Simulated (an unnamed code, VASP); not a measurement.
# Al36Ga11N48 (V_Ga): VASP beside the unnamed code

One calculation is typed for both programs; each brings its own data sets. How far apart do they land? Of the first pair: The structure shown is the start of the unnamed-code relaxation below; VASP solves that cell, so the two are compared at the walk's first step.

Main program and level: unnamed code; plane waves, with VASP 6.6.1 beside it; PBEsol.

**1. Set-up**

The cell holds 95 atoms: 36 Al, 11 Ga and 48 N. Its edges and angles: a = 10.087 Å, b = 9.390 Å, c = 10.836 Å, α = 90.0°, β = 90.0°, γ = 90.0°. It derives from Al3GaN4 (Al3GaN4 (Pm)). Nearest the centre at fractional (0.750, 0.667, 0.333): N88 at 1.94 Å, N91 at 1.94 Å, N90 at 1.96 Å, N82 at 1.98 Å, N64 at 3.05 Å, Al14 at 3.07 Å, Ga43 at 3.10 Å, Al33 at 3.11 Å.

**2. The unnamed code: relaxation, PBEsol**

The unnamed code runs on its default PAW (the set named soft_2) files.

The two programs are compared at the cell with which this relaxation starts, whose forces are those of its first step.

File input.yaml:

```yaml
crystal:
  lattice:
    - [5.04346018, 0.0, 0.00012639]
    - [0.0, 3.13005226, 0.0]
    - [-0.00322408, 0.0, 5.41800952]
  atoms:
    - { symbol: Al, position: [0.50022857, 0.5, 0.16733093] }
    - { symbol: Al, position: [0.00091951, 0.5, 0.83480524] }
    - { symbol: Al, position: [0.00108727, 0.0, 0.33169215] }
    - { symbol: Ga, position: [0.49941951, 0.0, 0.66620202] }
    - { symbol: "N", position: [0.11117457, 0.0, 0.66632662] }
    - { symbol: "N", position: [0.12245535, 0.5, 0.16715505] }
    - { symbol: "N", position: [0.6251239, 0.5, 0.84019356] }
    - { symbol: "N", position: [0.62319033, 0.0, 0.32629544] }
  supercell: [2, 3, 2]
  defects: [{ vacancy: 83 }]
basis:
  ecutwfc: 420
  xc_grid: 2
hamiltonian:
  xc: pbesol
kpoints:
  mp_grid: { grid: [1, 1, 1], shift: [0.25, 0.25, 0.25] }
magnetization:
  spin_polarized: true
  initial_magnetization: 1
  spin_locking: { lock_magnetization: hard }
scf:
  occupations: { method: fixed }
  max_iter: 100
output:
  forces: true
  charged_corrections: { epsilon: [4.99, 4.79, 4.8], static_epsilon: [9.98, 8.63, 8.67] }
relax:
  f_tol: 0.02
  max_steps: 80
  random_displacement: { amplitude: 0.05, seed: 975 }
checkpoint:
  write: "../q0_M1.relax.run"
  compress: false
  write_wavefunctions: true
  write_every: 100000
```

On the command line:

```sh
$ dft run input.yaml --threads 4 --pin off --max-ram 14131MiB --backend cpu --events-out ev --progress --plain --runs-dir out
```

Numbers of over 12 decimals in the logs are rounded to 6 here.

Log:

```text
Engine: dft, aarch64-unknown-linux-gnu
Pseudopotentials: kind: paw
Pseudopotential: Al, paw, valence charge 3, recommended cutoff 420 eV (normal), Al.paw
Pseudopotential: Ga, paw, valence charge 13, recommended cutoff 420 eV (normal), Ga.paw
Pseudopotential: N, paw, valence charge 5, recommended cutoff 420 eV (normal), N.paw
Functional definition: PBEsol
  exchange = pbesol_x
  correlation = pbesol_c
Crystal: 95 atoms, lattice volume = 1026.364 Å³
Basis set: ecut = 420 eV, 20007 PW (Γ), exchange–correlation on 144×128×150 points (8 copies of the dense FFT grid, shifted against one another)
Bands: 341, of which v1, the nominal top of the filled ones, is band 246 counted from 1 (245 counted from 0)
Symmetry: 1 space group operations
k-points: 1
Non-local potential: Al, projectors of the file, l = 0: 2, l = 1: 2, l = 2: 1
Non-local potential: Ga, projectors of the file, l = 0: 2, l = 1: 2, l = 2: 3, l = 3: 1
Non-local potential: N, projectors of the file, l = 0: 2, l = 1: 2, l = 2: 1
PAW form: soft (Blöchl's): semilocal exchange-correlation on the pseudo side does not see the compensation charge
PAW frozen core: Al, regenerated for the run's functional, and the local potential with it (the file was generated under x = pbe(κ = 0.804, μ = 0.219515), c = pbe(β = 0.066725))
PAW frozen core: Ga, regenerated for the run's functional, and the local potential with it (the file was generated under x = pbe(κ = 0.804, μ = 0.219515), c = pbe(β = 0.066725))
PAW frozen core: N, regenerated for the run's functional, and the local potential with it (the file was generated under x = pbe(κ = 0.804, μ = 0.219515), c = pbe(β = 0.066725))
PAW one-centre angular grid: Al, 110 points (default); XC on 64 Gauss nodes
PAW one-centre angular grid: Ga, 590 points (default); XC on 64 Gauss nodes
PAW one-centre angular grid: N, 110 points (default); XC on 64 Gauss nodes
Initial density: superposition of atomic densities (chi_scale 0.1, normalization cell, long waves kept (reshape's long-wave potential 0.37 eV rms))
Starting moments: Σ|m| = 1 μB on 95 of 95 sites
Initial wavefunctions: pseudopotential atomic-orbital guess
Functional: x = pbesol(κ = 0.804, μ = 0.123457), c = pbesol(β = 0.046)
SCF iter   1: F=—  HF=-78387.093088 eV  |F-HF|=—  |Δ(HF+E_count)|=         —  Δρ=6.25e-2 (↑6.14e-2 ↓6.25e-2)  dr2=1.77e2  dr2_m=2.92e-1  M=1.000 μB ∫|m|=1.030 μB  β_m=0.30  ethr=3.10e-3  ⟨swp⟩=5.0  Hψ=2058  notcnv=0  defer=186
preconditioner: auto → Resta (q_TF=auto, 2.413 Å⁻¹)  ε∞=3.7  [insulator: Δε(μ)=0.129 eV  Ē_g=15.641 eV  n_scr=248 (ndim 8)  ℏωp=25.7 eV  f_vac=0.000  ε∞_Penn≈3.7]
spin=Collinear: Resta preconditioning applied to the charge; magnetization (m = ρ↑ − ρ↓) channel mixes plain (no charge-response kernel on spin).
SCF iter   2: F=—  HF=-78349.053845 eV  |F-HF|=—  |Δ(HF+E_count)|=    3.80e1  Δρ=3.52e-2 (↑3.50e-2 ↓3.52e-2)  dr2=5.79e1  dr2_m=1.76e-1  M=1.000 μB ∫|m|=1.060 μB  β_m=0.42  ethr=3.10e-3  ⟨swp⟩=3.0  Hψ=1200  notcnv=0  defer=187
SCF iter   3: F=—  HF=-78341.556195 eV  |F-HF|=—  |Δ(HF+E_count)|=    7.50e0  Δρ=2.72e-2 (↑2.65e-2 ↓2.72e-2)  dr2=3.96e1  dr2_m=3.01e-2  M=1.000 μB ∫|m|=1.075 μB  β_m=0.37  ethr=3.10e-3  ⟨swp⟩=4.0  Hψ=1205  notcnv=0  defer=187
SCF iter   4: F=—  HF=-78335.842356 eV  |F-HF|=—  |Δ(HF+E_count)|=    5.71e0  Δρ=1.63e-2 (↑1.57e-2 ↓1.63e-2)  dr2=1.13e1  dr2_m=8.86e-2  M=1.000 μB ∫|m|=1.327 μB  β_m=0.55  ethr=3.10e-3  ⟨swp⟩=3.0  Hψ=765  notcnv=0  defer=187
SCF iter   5: F=—  HF=-78335.193559 eV  |F-HF|=—  |Δ(HF+E_count)|=   6.49e-1  Δρ=1.67e-2 (↑1.23e-2 ↓1.67e-2)  dr2=1.19e1  dr2_m=1.39e-1  M=1.000 μB ∫|m|=1.188 μB  β_m=0.47  ethr=2.30e-3  ⟨swp⟩=3.0  Hψ=992  notcnv=0  defer=187
SCF iter   6: F=—  HF=-78334.614616 eV  |F-HF|=—  |Δ(HF+E_count)|=   5.79e-1  Δρ=1.32e-2 (↑1.32e-2 ↓1.12e-2)  dr2=1.02e1  dr2_m=1.56e-2  M=1.000 μB ∫|m|=1.152 μB  β_m=0.50  ethr=2.30e-3  ⟨swp⟩=2.0  Hψ=541  notcnv=0  defer=187
SCF iter   7: F=—  HF=-78334.084521 eV  |F-HF|=—  |Δ(HF+E_count)|=   5.30e-1  Δρ=6.74e-3 (↑6.74e-3 ↓6.49e-3)  dr2=2.59e0  dr2_m=7.18e-2  M=1.000 μB ∫|m|=1.714 μB  β_m=0.52  ethr=2.07e-3  ⟨swp⟩=2.0  Hψ=606  notcnv=0  defer=184
SCF iter   8: F=—  HF=-78333.979887 eV  |F-HF|=—  |Δ(HF+E_count)|=   1.05e-1  Δρ=5.17e-3 (↑5.17e-3 ↓4.60e-3)  dr2=7.97e-1  dr2_m=1.27e-1  M=1.000 μB ∫|m|=2.094 μB  β_m=0.76  ethr=5.27e-4  ⟨swp⟩=2.0  Hψ=504  notcnv=0  defer=184
SCF iter   9: F=—  HF=-78334.123860 eV  |F-HF|=—  |Δ(HF+E_count)|=   1.44e-1  Δρ=3.99e-3 (↑3.99e-3 ↓3.38e-3)  dr2=4.34e-1  dr2_m=7.05e-2  M=1.000 μB ∫|m|=2.554 μB  β_m=0.53  ethr=1.62e-4  ⟨swp⟩=3.0  Hψ=857  notcnv=0  defer=187
SCF iter  10: F=—  HF=-78334.164453 eV  |F-HF|=—  |Δ(HF+E_count)|=   4.06e-2  Δρ=2.96e-3 (↑2.96e-3 ↓1.38e-3)  dr2=2.44e-1  dr2_m=1.58e-2  M=1.000 μB ∫|m|=2.855 μB  β_m=0.72  ethr=8.83e-5  ⟨swp⟩=2.5  Hψ=993  notcnv=0  defer=187
[...]
--- Relaxed structure (6 steps of the walk, 6 accepted, 0 SCFs on fresh bases) ---
  F+E_penalty+E_count = -78337.17478312 eV   max|allowed force component| = 1.921e-2 eV/Å
  atoms:
    - { symbol: Al, position: [0.249797, 0.166587, 0.083168] }
    - { symbol: Al, position: [0.000238175, 0.166598, 0.416699] }
    - { symbol: Al, position: [0.000935139, -8.036444575749779e-5, 0.165457] }
    - { symbol: Ga, position: [0.249857, 0.00038245, 0.332473] }
    - { symbol: N, position: [0.056505, -2.580421294689821e-5, 0.332496] }
    - { symbol: N, position: [0.061203, 0.166541, 0.082896] }
    - { symbol: N, position: [0.312935, 0.166581, 0.419970] }
    - { symbol: N, position: [0.311755, 0.000328973, 0.162732] }
    - { symbol: Al, position: [0.249677, 0.166504, 0.583301] }
    - { symbol: Al, position: [0.000433849, 0.166521, 0.916763] }
    - { symbol: Al, position: [0.00028297, -0.000691329, 0.665007] }
    - { symbol: Ga, position: [0.249209, -8.893310346771219e-5, 0.832790] }
    - { symbol: N, position: [0.055269, -0.000374444, 0.832649] }
    - { symbol: N, position: [0.060740, 0.166478, 0.583029] }
    - { symbol: N, position: [0.312277, 0.166631, 0.919739] }
    - { symbol: N, position: [0.311525, 0.000129205, 0.663030] }
    - { symbol: Al, position: [0.250484, 0.499289, 0.083127] }
    - { symbol: Al, position: [0.000473502, 0.501139, 0.416273] }
    - { symbol: Al, position: [0.000948444, 0.333248, 0.165421] }
    - { symbol: Ga, position: [0.249719, 0.332788, 0.332512] }
    - { symbol: N, position: [0.056335, 0.333141, 0.332489] }
    - { symbol: N, position: [0.062312, 0.499446, 0.083376] }
    - { symbol: N, position: [0.312722, 0.499038, 0.420272] }
    - { symbol: N, position: [0.311712, 0.332903, 0.162766] }
    - { symbol: Al, position: [0.250171, 0.499890, 0.584054] }
    - { symbol: Al, position: [0.000254643, 0.499918, 0.917752] }
    - { symbol: Al, position: [0.000107335, 0.333602, 0.664951] }
    - { symbol: Ga, position: [0.249131, 0.333161, 0.832758] }
    - { symbol: N, position: [0.055186, 0.333368, 0.832608] }
    - { symbol: N, position: [0.061802, 0.500266, 0.583345] }
    - { symbol: N, position: [0.312663, 0.499741, 0.919597] }
    - { symbol: N, position: [0.311487, 0.332916, 0.663011] }
    - { symbol: Al, position: [0.250536, 0.833892, 0.083161] }
    - { symbol: Al, position: [0.000876993, 0.832028, 0.416341] }
    - { symbol: Al, position: [0.00135611, 0.666599, 0.166512] }
    - { symbol: Ga, position: [0.251717, 0.666541, 0.332782] }
    - { symbol: N, position: [0.057587, 0.666573, 0.332728] }
    - { symbol: N, position: [0.062407, 0.833729, 0.083423] }
    - { symbol: N, position: [0.312885, 0.834156, 0.420305] }
    - { symbol: N, position: [0.311829, 0.666586, 0.161976] }
    - { symbol: Al, position: [0.250280, 0.833079, 0.584106] }
    - { symbol: Al, position: [0.00047808, 0.833067, 0.917816] }
    - { symbol: Al, position: [0.000616432, 0.666461, 0.665743] }
    - { symbol: Ga, position: [0.249265, 0.666501, 0.833227] }
    - { symbol: N, position: [0.055350, 0.666498, 0.833312] }
    - { symbol: N, position: [0.061973, 0.832671, 0.583426] }
    - { symbol: N, position: [0.312661, 0.833460, 0.919604] }
    - { symbol: N, position: [0.311571, 0.666485, 0.663428] }
    - { symbol: Al, position: [0.750130, 0.166762, 0.083090] }
    - { symbol: Al, position: [0.500721, 0.166676, 0.417204] }
    - { symbol: Al, position: [0.500048, 0.000393352, 0.165568] }
    - { symbol: Ga, position: [0.748914, -0.00175642, 0.330782] }
[...]
- { symbol: Al, position: [0.750152, 0.166523, 0.582791] }
    - { symbol: Al, position: [0.500036, 0.166693, 0.917480] }
    - { symbol: Al, position: [0.500307, 0.000494723, 0.666145] }
    - { symbol: Ga, position: [0.749238, 0.000362885, 0.833222] }
[...]
- { symbol: Ga, position: [0.748969, 0.335863, 0.330982] }
[...]
- { symbol: Al, position: [0.500380, 0.499660, 0.916864] }
    - { symbol: Al, position: [0.500280, 0.332684, 0.666124] }
    - { symbol: Ga, position: [0.749317, 0.332865, 0.832764] }
[...]
- { symbol: Al, position: [0.749125, 0.835092, 0.084744] }
    - { symbol: Al, position: [0.501698, 0.836751, 0.419209] }
    - { symbol: Al, position: [0.501568, 0.666664, 0.162489] }
    - { symbol: N, position: [0.533724, 0.666673, 0.333346] }
    - { symbol: N, position: [0.560871, 0.834285, 0.082995] }
    - { symbol: N, position: [0.816436, 0.845271, 0.425781] }
    - { symbol: N, position: [0.816680, 0.666822, 0.149070] }
    - { symbol: Al, position: [0.748951, 0.831316, 0.584528] }
    - { symbol: Al, position: [0.500351, 0.833615, 0.916867] }
    - { symbol: Al, position: [0.499985, 0.666549, 0.666341] }
    - { symbol: Ga, position: [0.749833, 0.666427, 0.834213] }
    - { symbol: N, position: [0.555644, 0.666662, 0.833461] }
    - { symbol: N, position: [0.560697, 0.833381, 0.584774] }
    - { symbol: N, position: [0.812433, 0.833785, 0.920228] }
    - { symbol: N, position: [0.811591, 0.666405, 0.664499] }
```

The job ended after 5.2 min (4 threads of Arm Neoverse V2, shared host; peak memory 3.7 GiB).

In the SCF lines HF is the Harris–Foulkes energy and dr2 the Hartree energy of the density residual, in eV; the loop may stop once dr2 is under the threshold and the program's other checks hold. Hψ counts applications of the Hamiltonian.

**3. VASP: single point, PBEsol, start cell, pair 1**

The same cell, functional and mesh now go to VASP, with its own data sets.

Lines of VASP's logs that name or quote its potential files are left out.

File INCAR:

```
SYSTEM = Al36Ga11N48
PREC = Accurate
ENCUT = 520
EDIFF = 1E-06
NELM = 200
ISMEAR = 0
SIGMA = 0.01
LREAL = Auto
ALGO = Normal
GGA = PS
NBANDS = 312
ISPIN = 2
MAGMOM = 0 -0 -0 -0 -0 -0 -0 -0 -0 -0 -0 -0 -0 -0 -0 -0 -0 -0 0 0 -0 0 0 0 -0 0 -0 0 0 0 0 0 0 0 0 -0 -0 -0 -0 -0 -0 -0 0 0 0 0 -0 0 0 -0 0 0 0 0 -0 0 0 -0.04 0 0 0 0 -0 0.01 0 -0.04 -0.04 -0 0 0 0 -0 -0 0.08 -0 0 -0 0.01 0.04 -0 -0 0.34 0 0 -0 0.03 0.03 -0.49 -0 0.37 0.37 -0 -0 0.04 0
LORBIT = 11
LWAVE = .FALSE.
LCHARG = .FALSE.
ISIF = 2
ISYM = 0
NUPDOWN = 1
LASPH = .TRUE.
GGA_COMPAT = .FALSE.
NCORE = 2
```

File POSCAR:

```
Al36Ga11N48
1.0
   10.0869203595      0.0000000000      0.0002527838
    0.0000000000      9.3901567821      0.0000000000
   -0.0064481587      0.0000000000     10.8360190400
Al Ga N
36 11 48
Direct
    0.2550383607      0.1671791043      0.0833777171
    0.0031746688      0.1693537219      0.4143246870
    0.9990182399      0.0047168542      0.1642429052
[... 4 atom lines left out ...]
    0.9985721800      0.4970972379      0.4208478542
    0.0016961473      0.3377061825      0.1634423643
[... 4 atom lines left out ...]
    0.9958436969      0.8317461765      0.4183677635
    0.0019910802      0.6713970966      0.1642122896
[... 2 atom lines left out ...]
    0.9985191995      0.6618543379      0.6664357406
[... 2 atom lines left out ...]
    0.5040326119      0.9963527766      0.1649795540
[... 3 atom lines left out ...]
    0.7487334294      0.5038181055      0.0807165186
    0.4986596263      0.4960085447      0.4199550527
    0.5025697295      0.3381235344      0.1651380412
    0.7489575078      0.4959707392      0.5864826974
[... 2 atom lines left out ...]
    0.7459286840      0.8360269357      0.0828499321
    0.4982466599      0.8312367068      0.4211089916
    0.5018691317      0.6704372617      0.1628313986
    0.7525710240      0.8374830349      0.5854360110
[... 1 atom line left out ...]
    0.4983929493      0.6689703000      0.6694915344
[... 6 atom lines left out ...]
    0.7509665400      0.9962599134      0.3361706134
[... 1 atom line left out ...]
    0.7471206639      0.3290390216      0.3318212276
[... 2 atom lines left out ...]
    0.0550362479      0.9954438460      0.3308307299
[... 7 atom lines left out ...]
    0.0508395169      0.3328509920      0.3319022544
    0.0625795233      0.4975891360      0.0796611909
    0.3101046696      0.5030824415      0.4230828308
[... 2 atom lines left out ...]
    0.0611990150      0.4991946470      0.5790164734
[... 2 atom lines left out ...]
    0.0521824803      0.6699146932      0.3313384552
    0.0586591735      0.8297217161      0.0811721693
    0.3109731003      0.8309872967      0.4162267872
    0.3128685987      0.6705862475      0.1660378138
[... 1 atom line left out ...]
    0.0584040508      0.8314155111      0.5801670533
[... 2 atom lines left out ...]
    0.5598149693      0.9973003646      0.3337405070
[... 2 atom lines left out ...]
    0.8147716645      0.9963356309      0.1615796385
[... 3 atom lines left out ...]
    0.8071805820      0.9986356990      0.6648792265
    0.5564250328      0.3316099052      0.3374593872
    0.5612364353      0.5003317952      0.0789722799
    0.8133306540      0.4977923275      0.4242347108
    0.8102047505      0.3295506211      0.1601686179
[... 1 atom line left out ...]
    0.5594491996      0.5049632408      0.5833481426
    0.8146349408      0.4959967238      0.9177457179
    0.8156820941      0.3303761664      0.6636502559
    0.5578606168      0.6644353385      0.3367803220
    0.5602693292      0.8334446572      0.0881031465
    0.8164954380      0.8358495158      0.4183297931
    0.8067057640      0.6662141160      0.1624951997
[... 1 atom line left out ...]
    0.5572589899      0.8356821065      0.5854462889
    0.8122254932      0.8383311570      0.9185357322
    0.8102698704      0.6702398209      0.6663379005
```

File KPOINTS:

```
Points of the shifted mesh
1
Reciprocal
 0.2500000000  0.2500000000  0.2500000000 1
```

The projector-augmented-wave data sets are Al, Ga_d and N (PBE family, release 64).

On the command line:

```sh
$ mpirun -np 8 vasp_std
```

Log:

```text
[banner, memory and clock lines left out]
running    8 mpi-ranks, on    1 nodes
[...]
|                                                                             |
|               ----> ADVICE to this user running VASP <----                  |
|                                                                             |
|     You enforced a specific xc type in the INCAR file but a different       |
|     [... a line on the potential file left out ...]
|     I HOPE YOU KNOW WHAT YOU ARE DOING!                                     |
|                                                                             |

 LDA part: xc-table for (Slater+PW92), standard interpolation
 POSCAR, INCAR and KPOINTS ok, starting setup
[...]
entering main loop
       N       E                     dE             d eps       ncg     rms          rms(c)
DAV:   1     0.690182659054E+04    0.69018E+04   -0.17921E+05  1248   0.194E+03
DAV:   2     0.130203939781E+04   -0.55998E+04   -0.52337E+04  1264   0.572E+02
DAV:   3    -0.573731559004E+03   -0.18758E+04   -0.17411E+04  1776   0.244E+02
DAV:   4    -0.793332033157E+03   -0.21960E+03   -0.21606E+03  1704   0.913E+01
[...]
DAV:  22    -0.706612141982E+03   -0.17645E-05   -0.25063E-05  1568   0.196E-02    0.117E-02
DAV:  23    -0.706612142498E+03   -0.51587E-06   -0.11333E-05  1472   0.128E-02    0.588E-03
DAV:  24    -0.706612142651E+03   -0.15341E-06   -0.30831E-06   928   0.918E-03
   1 F= -.70661214E+03 E0= -.70661214E+03  d E =-.625019E-20  mag=     1.0000
```

From OUTCAR (step 3):

```text
  FREE ENERGIE OF THE ION-ELECTRON SYSTEM (eV)
  ---------------------------------------------------
  free  energy   TOTEN  =      -706.6121426513 eV

  energy  without entropy=     -706.6121426513  energy(sigma->0) =     -706.61214265

 magnetization (x)
# of ion       s       p       d       tot
------------------------------------------
    1       -0.000   0.000   0.000  -0.000
    2       -0.000  -0.000   0.000  -0.001
    3       -0.000  -0.000   0.000  -0.000
    4       -0.000  -0.000   0.000  -0.000
    5       -0.000  -0.000   0.000  -0.000
    6       -0.000  -0.000   0.000  -0.000
    7        0.000  -0.000   0.000  -0.000
    8       -0.002  -0.003   0.000  -0.004
    9       -0.000   0.000   0.000  -0.000
   10       -0.000  -0.000   0.000  -0.000
   11       -0.000  -0.000   0.000  -0.000
   12       -0.000  -0.000   0.000  -0.000
   13       -0.000  -0.000   0.000  -0.000
[...]
--------------------------------------------------
tot          0.022   0.658   0.024   0.704
```

The run ends at a pressure of 0.44 GPa, with forces up to 2.2 eV/Å.

**4. Side by side**

Known differences besides the potentials themselves: VASP starts from the moments at which the unnamed code ended; fixed occupations in the unnamed code, narrow Gaussian smearing in VASP; the cutoff is 420 eV in the unnamed code and 520 eV in VASP (PREC = Accurate, projectors in real space); the unnamed code makes its cores anew for this functional, VASP keeps those of its PBE data sets. Total energies have different zeros and are not compared.

Forces on 10 of the 95 atoms, those with the largest forces and the largest differences (eV/Å; atoms numbered as in POSCAR):

```tsv
atom	unnamed code x, y, z	VASP x, y, z
Al8	-0.274, 1.159, -1.875	-0.269, 1.165, -1.889
Al15	-1.281, -0.956, 0.896	-1.290, -0.969, 0.899
Al20	1.171, -1.087, 0.907	1.173, -1.094, 0.911
Al34	-0.794, -1.357, -1.234	-0.797, -1.366, -1.238
Ga44	-0.715, 1.969, 0.043	-0.704, 1.948, 0.046
N76	0.414, -0.773, 1.509	0.420, -0.776, 1.521
N86	-0.058, 1.599, 0.353	-0.069, 1.579, 0.339
N88	-1.877, -0.052, -0.653	-1.881, -0.052, -0.657
N90	-0.965, 0.325, 1.409	-0.989, 0.347, 1.403
N94	0.131, -1.240, 0.687	0.116, -1.223, 0.670
```

The forces differ by 7.7 meV/Å r.m.s., which is 1.1 % of the r.m.s. force of 0.731 eV/Å (both taken over all components). Moments aren't recorded for both runs of this pair, so they may hold unlike magnetic states.

**5. The unnamed code: relaxation, PBEsol**

This run makes the geometry at which the two programs are then compared.

The structure compared here is the end of the unnamed-code relaxation.

This is the run of step 2 again, met here at its other cell.

(Continued in part 2 of 2.)

[Lines on the potential files, build, host, timing and source positions are cut from VASP's logs without a mark.]

[Logs are printed without paths, hosts, clocks, repeated set-up lines and the standing remarks that a program may print on its own settings, such as how far it seeks lower states.]

[Hosts, paths, dates, database ids (printed as entryN), source tags and the programs' standing remarks are cut or masked in the printed files.]

[VASP runs that did not converge can be left out without a line of their own.]
